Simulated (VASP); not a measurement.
# HgPd (P4/mmm) in VASP: further runs, part 2 of 2

VASP 6.6.1. Earlier steps stand in the parts before.

## 3. Relaxation of shape and atoms at fixed volume, PBEsol (17.96 Å³/atom)

This run uses another cell than the first one, of 17.96 Å³/atom.

File INCAR:

```
PREC     = Accurate       # precision mode
ENCUT    = 600            # plane-wave cutoff, eV
EDIFF    = 1E-7           # SCF threshold, eV
ISMEAR   = 0              # smearing method
SIGMA    = 0.1            # smearing width, eV
LREAL    = F              # projectors in reciprocal space
LASPH    = T              # aspherical terms in the spheres
NELM     = 60             # most SCF steps
ALGO     = Fast           # electronic algorithm
ISIF     = 4              # what is computed and relaxed
LWAVE    = F              # write WAVECAR
LCHARG   = F              # write CHGCAR
GGA      = PS             # functional
IBRION   = 2              # ionic algorithm
NSW      = 50             # ionic steps
EDIFFG   = -0.01          # ionic threshold
```

File KPOINTS:

```
Automatic mesh
0
Gamma
  14 14 12
```

File POSCAR:

```
HgPd
1.0
    3.0685578625      0.0000000000      0.0000000000
    0.0000000000      3.0685578625      0.0000000000
    0.0000000000      0.0000000000      3.8156014873
Hg Pd
1 1
Direct
    0.0000000000      0.0000000000      0.0000000000
    0.5000000000      0.5000000000      0.5000000000
```

Potentials or basis: VASP PAW PBE potentials, release 64 (Hg, Pd).

Command:

```
cat potpaw_PBE.64/Hg/POTCAR potpaw_PBE.64/Pd/POTCAR > POTCAR
mpirun -np 1 vasp_std > vasp.out
```

OUTCAR:

```text
PREC = Accurate
   ENCUT = 600
   EDIFF = 1E-7
   ISMEAR = 0
   LREAL = F
   LASPH = T
   NELM = 60
   ISIF = 4
   GGA = PS
   IBRION = 2
   NSW = 50
   EDIFFG = -0.01

 ion  position               nearest neighbor table
   1  0.000  0.000  0.000-   2 2.89   2 2.89   2 2.89   2 2.89   2 2.89   2 2.89   2 2.89   2 2.89

   2  0.500  0.500  0.500-   1 2.89   1 2.89   1 2.89   1 2.89   1 2.89   1 2.89   1 2.89   1 2.89

  LATTYP: Found a simple tetragonal cell.
 ALAT       =     3.0685578625
 C/A-ratio  =     1.2434510471

  Lattice vectors:

 A1 = (   3.0685578625,   0.0000000000,   0.0000000000)
 A2 = (   0.0000000000,   3.0685578625,   0.0000000000)
 A3 = (   0.0000000000,   0.0000000000,   3.8156014873)

Analysis of symmetry for initial positions (statically):
=====================================================================
 Subroutine PRICEL returns:
 Original cell was already a primitive cell.

 Routine SETGRP: Setting up the symmetry group for a
 simple tetragonal supercell.

 Subroutine GETGRP returns: Found 16 space group operations
 (whereof 16 operations were pure point group operations)
 out of a pool of 16 trial point group operations.

The static configuration has the point symmetry D_4h.

Analysis of symmetry for dynamics (positions and initial velocities):
=====================================================================
 Subroutine PRICEL returns:
 Original cell was already a primitive cell.

 Routine SETGRP: Setting up the symmetry group for a
 simple tetragonal supercell.

 Subroutine GETGRP returns: Found 16 space group operations
 (whereof 16 operations were pure point group operations)
 out of a pool of 16 trial point group operations.

The dynamic configuration has the point symmetry D_4h.

 Subroutine INISYM returns: Found 16 space group operations
 (whereof 16 operations are pure point group operations),
 and found     1 'primitive' translations

----------------------------------------------------------------------------------------

                                     Primitive cell

  volume of cell :      35.9279

  direct lattice vectors                    reciprocal lattice vectors
     3.068557863  0.000000000  0.000000000     0.325885984  0.000000000  0.000000000
     0.000000000  3.068557863  0.000000000     0.000000000  0.325885984  0.000000000
     0.000000000  0.000000000  3.815601487     0.000000000  0.000000000  0.262081877

  length of vectors
     3.068557863  3.068557863  3.815601487     0.325885984  0.325885984  0.262081877

  position of ions in fractional coordinates (direct lattice)
     0.000000000  0.000000000  0.000000000
     0.500000000  0.500000000  0.500000000

  ion indices of the primitive-cell ions
   primitive index   ion index
                 1           1
                 2           2

----------------------------------------------------------------------------------------

 KPOINTS: Automatic mesh

Automatic generation of k-mesh.
 Grid dimensions read from file:
 generate k-points for:   14   14   12

 Generating k-lattice:

  Cartesian coordinates                     Fractional coordinates (reciprocal lattice)
     0.023277570  0.000000000  0.000000000     0.071428571  0.000000000  0.000000000
[... 45 lines left out ...]
   dimension x,y,z NGXF=    56 NGYF=   56 NGZF=   60
   ions per type =               1   1
   NGX,Y,Z   is equivalent  to a cutoff of  15.17, 15.17, 13.07 a.u.
   NGXF,Y,Z  is equivalent  to a cutoff of  30.34, 30.34, 26.14 a.u.
 SYSTEM =  unknown system
   PREC   = accura    normal or accurate (medium, high low for compatibility)
   ISTART =      0    job   : 0-new  1-cont  2-samecut
   ICHARG =      2    charge: 1-file 2-atom 10-const
   ISPIN  =      1    spin polarized calculation?
   LNONCOLLINEAR =      F non collinear calculations
   LSORBIT =      F    spin-orbit coupling
   LASPH  =      T    aspherical Exc in radial PAW
   ENCUT  =  600.0 eV  44.10 Ry    6.64 a.u.   6.13  6.13  7.62*2*pi/ulx,y,z
   NELM   =     60;   NELMIN=  2; NELMDL= -5     # of ELM steps
   EDIFF  = 0.1E-06   stopping-criterion for ELM
   LREAL  =      F    real-space projection
   EDIFFG = -.1E-01   stopping-criterion for IOM
   NSW    =     50    number of steps for IOM
   IBRION =      2    ionic relax: 0-MD 1-quasi-New 2-CG
   NFREE  =      1    steps in history (QN), initial steepest desc. (CG)
   ISIF   =      4    stress and relaxation
   ISYM   =      2    0-nonsym 1-usesym 2-fastsym
   POTIM  = 0.5000    time-step for ionic-motion
   TEBEG  =    0.0;   TEEND  =   0.0 temperature during run
   PSTRESS=    0.0 pullay stress
   NELECT =      22.0000    total number of electrons
   NUPDOWN=      -1.0000    fix difference up-down
   EMIN   =  10.00;   EMAX   =-10.00  energy-range for DOS
   EFERMI =   0.00;   METHOD = LEGACY
   ISMEAR =     0;   SIGMA  =   0.10  broadening in eV -4-tet -1-fermi 0-gaus
   EFERMI_NEDOS =   21; number of points for ismear=-14 and -15
   IALGO  =     68    algorithm
   IMIX   =      4    mixing-type and parameters
     AMIX     =   0.40;   BMIX     =  1.00
     AMIX_MAG =   1.60;   BMIX_MAG =  1.00
  volume/ion in A,a.u.               =      17.96       121.23
  Fermi-wavevector in a.u.,A,eV,Ry     =   1.390183  2.627064 26.294723  1.932608
  Thomas-Fermi vector in A             =   2.514142
   LORBIT       =      0    0 simple, 1 ext, 2 COOP (PROOUT), +10 PAW based schemes
   GGA     = PS    functional components
   LHFCALC =     F    Hartree Fock is set to
   AEXX    =    0.0000 exact exchange contribution
   IVDW    =     0    specifies the selected vdW correction
   LEPSILON=     F    determine dielectric tensor
   LRPA    =     F    only Hartree local field effects (RPA)
 conjugate gradient relaxation of ions
 non-spin polarized calculation
 RMM-DIIS sequential band-by-band and
 Gauss-broadening in eV      SIGMA  =   0.10
  energy-cutoff  :      600.00
  volume of cell :       35.93
 maximum number of plane-waves:      1224
 NGX is ok and might be reduce to    28
   NGX = 13   NGY = 13   NGZ = 15

 number of electron      22.0000002 magnetization

 Free energy of the ion-electron system (eV)
  ---------------------------------------------------
  ext. energy  EPLUGINS =         0.00000000
  ---------------------------------------------------
  free energy    TOTEN  =        -6.94886950 eV

  energy without entropy =       -6.94615784  energy(sigma->0) =       -6.94751367

 E-fermi :   6.0461     XC(G=0): -12.3905

 val. band max:        6.0337492850   @ k =   0.2857   0.2143   0.5000
 cond. band min:       6.0691303032   @ k =   0.5000   0.0000   0.2500
 fundamental gap:      0.0353810182
 Fermi energy:         6.0461188734

 k-point     1 :       0.0000    0.0000    0.0000
  band No.  band energies     occupation
      1      -3.2469      2.00000
      2      -2.1905      2.00000
      3      -1.8632      2.00000
      4      -0.7256      2.00000
      5      -0.7256      2.00000
      6      -0.2835      2.00000
      7       2.8912      2.00000
      8       3.4465      2.00000
      9       4.6137      2.00000
     10       4.6137      2.00000
     11       4.7855      2.00000
     12       8.4621      0.00000
     13      13.6376      0.00000
     14      14.1952      0.00000
[... 401 lines left out ...]
      2      -1.3580      2.00000
      3      -1.3087      2.00000
      4      -1.0785      2.00000
      5      -0.9844      2.00000
      6       0.5510      2.00000
      7       3.4521      2.00000
      8       3.4879      2.00000
      9       3.5512      2.00000
     10       4.2431      2.00000
     11       4.3989      2.00000
     12       7.9077      0.00000
     13      12.6167      0.00000
     14      13.7326      0.00000
     15      15.6156      0.00000

 [... further k-points ...]

------------------------ aborting loop because EDIFF is reached ----------------------------------------

  FORCE on cell =-STRESS in cart. coord.  units (eV):
  Direction    XX          YY          ZZ          XY          YZ          ZX
  --------------------------------------------------------------------------------------
  -------------------------------------------------------------------------------------
  Total       -1.4497136     -1.4497136     -1.4297673      0.0000000      0.0000000      0.0000000
  in kB      -64.6489001    -64.6489001    -63.7594134      0.0000000      0.0000000      0.0000000
  external PRESSURE =     -64.3524046 kB  Pullay stress =       0.0000000 kB

 VOLUME and BASIS-vectors are now :
 -----------------------------------------------------------------------------
  energy-cutoff  :      600.00
  volume of cell :       35.93
      direct lattice vectors                 reciprocal lattice vectors
     3.068557863  0.000000000  0.000000000     0.325885984  0.000000000  0.000000000
     0.000000000  3.068557863  0.000000000     0.000000000  0.325885984  0.000000000
     0.000000000  0.000000000  3.815601487     0.000000000  0.000000000  0.262081877

 POSITION                                       TOTAL-FORCE (eV/Angst)
 -----------------------------------------------------------------------------------
      0.00000      0.00000      0.00000         0.000000      0.000000      0.000000
      1.53428      1.53428      1.90780         0.000000      0.000000      0.000000
 -----------------------------------------------------------------------------------
    total drift:                                0.000000      0.000000      0.000000

  FREE ENERGIE OF THE ION-ELECTRON SYSTEM (eV)
  ---------------------------------------------------
  free  energy   TOTEN  =        -6.9488694962 eV

  energy  without entropy=       -6.9461578436  energy(sigma->0) =       -6.94751367

 reached required accuracy - stopping structural energy minimisation
```

Run time: 79 s. Hardware: 1 thread of Intel Xeon 6975P-C (Granite Rapids), shared host; peak memory 0.31 GiB.

Results:

* Free energy: -6.9489 eV
* Pressure after relaxing: -6.4 GPa
* Band gap on the k mesh: zero (bands 11 and 12 overlap by 3.65 eV)

Final structure:
```
CELL_PARAMETERS angstrom
3.06856 0.00000 0.00000
0.00000 3.06856 0.00000
0.00000 0.00000 3.81560
ATOMIC_POSITIONS crystal
Hg 0.00000 0.00000 0.00000
Pd 0.50000 0.50000 0.50000
```

Caveat: the PAW data sets were made with another functional, which shifts forces and pressure a little; spin-orbit coupling is left out, which moves the levels of the heavy elements.

## 4. Relaxation of shape and atoms at fixed volume, PBEsol (18.64 Å³/atom)

This run uses another cell than the first one, of 18.64 Å³/atom.

File INCAR:

```
PREC = Accurate
ENCUT = 600
EDIFF = 1E-7
ISMEAR = 0
SIGMA = 0.1
LREAL = F
LASPH = T
NELM = 80
ALGO = Fast
ISIF = 4
LWAVE = F
LCHARG = F
GGA = PS
IBRION = 2
NSW = 50
EDIFFG = -0.01
```

KPOINTS is that of step 3.

File POSCAR:

```
HgPd
1.0
    3.1066804918      0.0000000000      0.0000000000
    0.0000000000      3.1066804918      0.0000000000
    0.0000000000      0.0000000000      3.8630051106
Hg Pd
1 1
Direct
    0.0000000000      0.0000000000      0.0000000000
    0.5000000000      0.5000000000      0.5000000000
```

Potentials or basis: VASP PAW PBE potentials, release 64 (Hg, Pd).

Command:

```
cat potpaw_PBE.64/Hg/POTCAR potpaw_PBE.64/Pd/POTCAR > POTCAR
mpirun -np 1 vasp_std > vasp.out
```

OUTCAR:

```text
PREC = Accurate
   ENCUT = 600
   EDIFF = 1E-7
   ISMEAR = 0
   LREAL = F
   LASPH = T
   NELM = 80
   ISIF = 4
   GGA = PS
   IBRION = 2
   NSW = 50
   EDIFFG = -0.01

 ion  position               nearest neighbor table
   1  0.000  0.000  0.000-   2 2.93   2 2.93   2 2.93   2 2.93   2 2.93   2 2.93   2 2.93   2 2.93

   2  0.500  0.500  0.500-   1 2.93   1 2.93   1 2.93   1 2.93   1 2.93   1 2.93   1 2.93   1 2.93

  LATTYP: Found a simple tetragonal cell.
 ALAT       =     3.1066804918
 C/A-ratio  =     1.2434510471

  Lattice vectors:

 A1 = (   3.1066804918,   0.0000000000,   0.0000000000)
 A2 = (   0.0000000000,   3.1066804918,   0.0000000000)
 A3 = (   0.0000000000,   0.0000000000,   3.8630051106)

Analysis of symmetry for initial positions (statically):
=====================================================================
 Subroutine PRICEL returns:
 Original cell was already a primitive cell.

 Routine SETGRP: Setting up the symmetry group for a
 simple tetragonal supercell.

 Subroutine GETGRP returns: Found 16 space group operations
 (whereof 16 operations were pure point group operations)
 out of a pool of 16 trial point group operations.

The static configuration has the point symmetry D_4h.

Analysis of symmetry for dynamics (positions and initial velocities):
=====================================================================
 Subroutine PRICEL returns:
 Original cell was already a primitive cell.

 Routine SETGRP: Setting up the symmetry group for a
 simple tetragonal supercell.

 Subroutine GETGRP returns: Found 16 space group operations
 (whereof 16 operations were pure point group operations)
 out of a pool of 16 trial point group operations.

The dynamic configuration has the point symmetry D_4h.

 Subroutine INISYM returns: Found 16 space group operations
 (whereof 16 operations are pure point group operations),
 and found     1 'primitive' translations

[... 125 lines left out ...]
 conjugate gradient relaxation of ions
 non-spin polarized calculation
 RMM-DIIS sequential band-by-band and
 Gauss-broadening in eV      SIGMA  =   0.10
  energy-cutoff  :      600.00
  volume of cell :       37.28
 maximum number of plane-waves:      1272
 NGX is ok and might be reduce to    28
   NGX = 13   NGY = 13   NGZ = 15

 number of electron      22.0000002 magnetization

 Free energy of the ion-electron system (eV)
  ---------------------------------------------------
  ext. energy  EPLUGINS =         0.00000000
  ---------------------------------------------------
  free energy    TOTEN  =        -6.87924822 eV

  energy without entropy =       -6.87627176  energy(sigma->0) =       -6.87775999

 E-fermi :   5.6003     XC(G=0): -12.1759

 val. band max:        5.5985963508   @ k =   0.0714   0.0714   0.2500
 cond. band min:       5.6009505127   @ k =   0.2857   0.2857   0.5000
 fundamental gap:      0.0023541620
 Fermi energy:         5.6002891997

 k-point     1 :       0.0000    0.0000    0.0000
  band No.  band energies     occupation
      1      -3.3745      2.00000
      2      -2.4199      2.00000
      3      -2.0938      2.00000
      4      -1.0564      2.00000
      5      -1.0564      2.00000
      6      -0.6570      2.00000
      7       2.5989      2.00000
      8       3.1017      2.00000
      9       4.2136      2.00000
     10       4.2136      2.00000
     11       4.3888      2.00000
     12       8.0405      0.00000
     13      12.8502      0.00000
     14      13.6261      0.00000
[... 401 lines left out ...]
      2      -1.6398      2.00000
      3      -1.5850      2.00000
      4      -1.3741      2.00000
      5      -1.2940      2.00000
      6       0.2514      2.00000
      7       3.1262      2.00000
      8       3.1623      2.00000
      9       3.2206      2.00000
     10       3.8814      2.00000
     11       4.0067      2.00000
     12       7.4005      0.00000
     13      11.9525      0.00000
     14      13.1020      0.00000
     15      14.9457      0.00000

 [... further k-points ...]

------------------------ aborting loop because EDIFF is reached ----------------------------------------

  FORCE on cell =-STRESS in cart. coord.  units (eV):
  Direction    XX          YY          ZZ          XY          YZ          ZX
  --------------------------------------------------------------------------------------
  -------------------------------------------------------------------------------------
  Total       -2.3208697     -2.3208697     -2.3114747      0.0000000      0.0000000     -0.0000000
  in kB      -99.7339156    -99.7339156    -99.3301890      0.0000000      0.0000000     -0.0000000
  external PRESSURE =     -99.5993401 kB  Pullay stress =       0.0000000 kB

 VOLUME and BASIS-vectors are now :
 -----------------------------------------------------------------------------
  energy-cutoff  :      600.00
  volume of cell :       37.28
      direct lattice vectors                 reciprocal lattice vectors
     3.106680492  0.000000000  0.000000000     0.321886980  0.000000000  0.000000000
     0.000000000  3.106680492  0.000000000     0.000000000  0.321886980  0.000000000
     0.000000000  0.000000000  3.863005111     0.000000000  0.000000000  0.258865824

 POSITION                                       TOTAL-FORCE (eV/Angst)
 -----------------------------------------------------------------------------------
      0.00000      0.00000      0.00000         0.000000      0.000000      0.000000
      1.55334      1.55334      1.93150         0.000000      0.000000      0.000000
 -----------------------------------------------------------------------------------
    total drift:                                0.000000      0.000000      0.000000

  FREE ENERGIE OF THE ION-ELECTRON SYSTEM (eV)
  ---------------------------------------------------
  free  energy   TOTEN  =        -6.8792482158 eV

  energy  without entropy=       -6.8762717583  energy(sigma->0) =       -6.87775999

 reached required accuracy - stopping structural energy minimisation
```

Run time: 80 s. Hardware: 1 thread of Intel Xeon 6975P-C (Granite Rapids), shared host; peak memory 0.32 GiB.

What came out:

* Free energy: -6.8792 eV
* Pressure after relaxing: -10.0 GPa
* Band gap on the k mesh: zero (bands 11 and 12 overlap by 3.39 eV)

Final structure:
```yaml
crystal:
  lattice:
    - [3.10668, 0.00000, 0.00000]
    - [0.00000, 3.10668, 0.00000]
    - [0.00000, 0.00000, 3.86301]
  atoms:
    - { symbol: Hg, position: [0.00000, 0.00000, 0.00000] }
    - { symbol: Pd, position: [0.50000, 0.50000, 0.50000] }
```

Caveat: the PAW data sets were made with another functional, which shifts forces and pressure a little; spin-orbit coupling is left out, which moves the levels of the heavy elements.

## 5. Summary

| cell | gap on the mesh (eV) | pressure (GPa) |
| --- | --- | --- |
| relaxed from a = 3.039, b = 3.039, c = 3.779 Å, 2 atoms | none | -3.1 |
| relaxed from a = 3.069, b = 3.069, c = 3.816 Å, 2 atoms | none | -6.4 |
| relaxed from a = 3.107, b = 3.107, c = 3.863 Å, 2 atoms | none | -10.0 |

Alike in all rows: task relaxation of shape and atoms at fixed volume; level PBEsol; potentials or basis VASP PAW PBE potentials, release 64 (Hg, Pd); no spin polarisation; k mesh 14 × 14 × 12; cutoff (eV) 600; smearing gaussian 0.1 eV.

Caveats: the PAW data sets were made with another functional, which shifts forces and pressure a little; spin-orbit coupling is left out, which moves the levels of the heavy elements.

Absolute energies hang on the potentials; compare differences alone.

The gap in the log of VASP goes by the Fermi energy; the results here count the filled bands.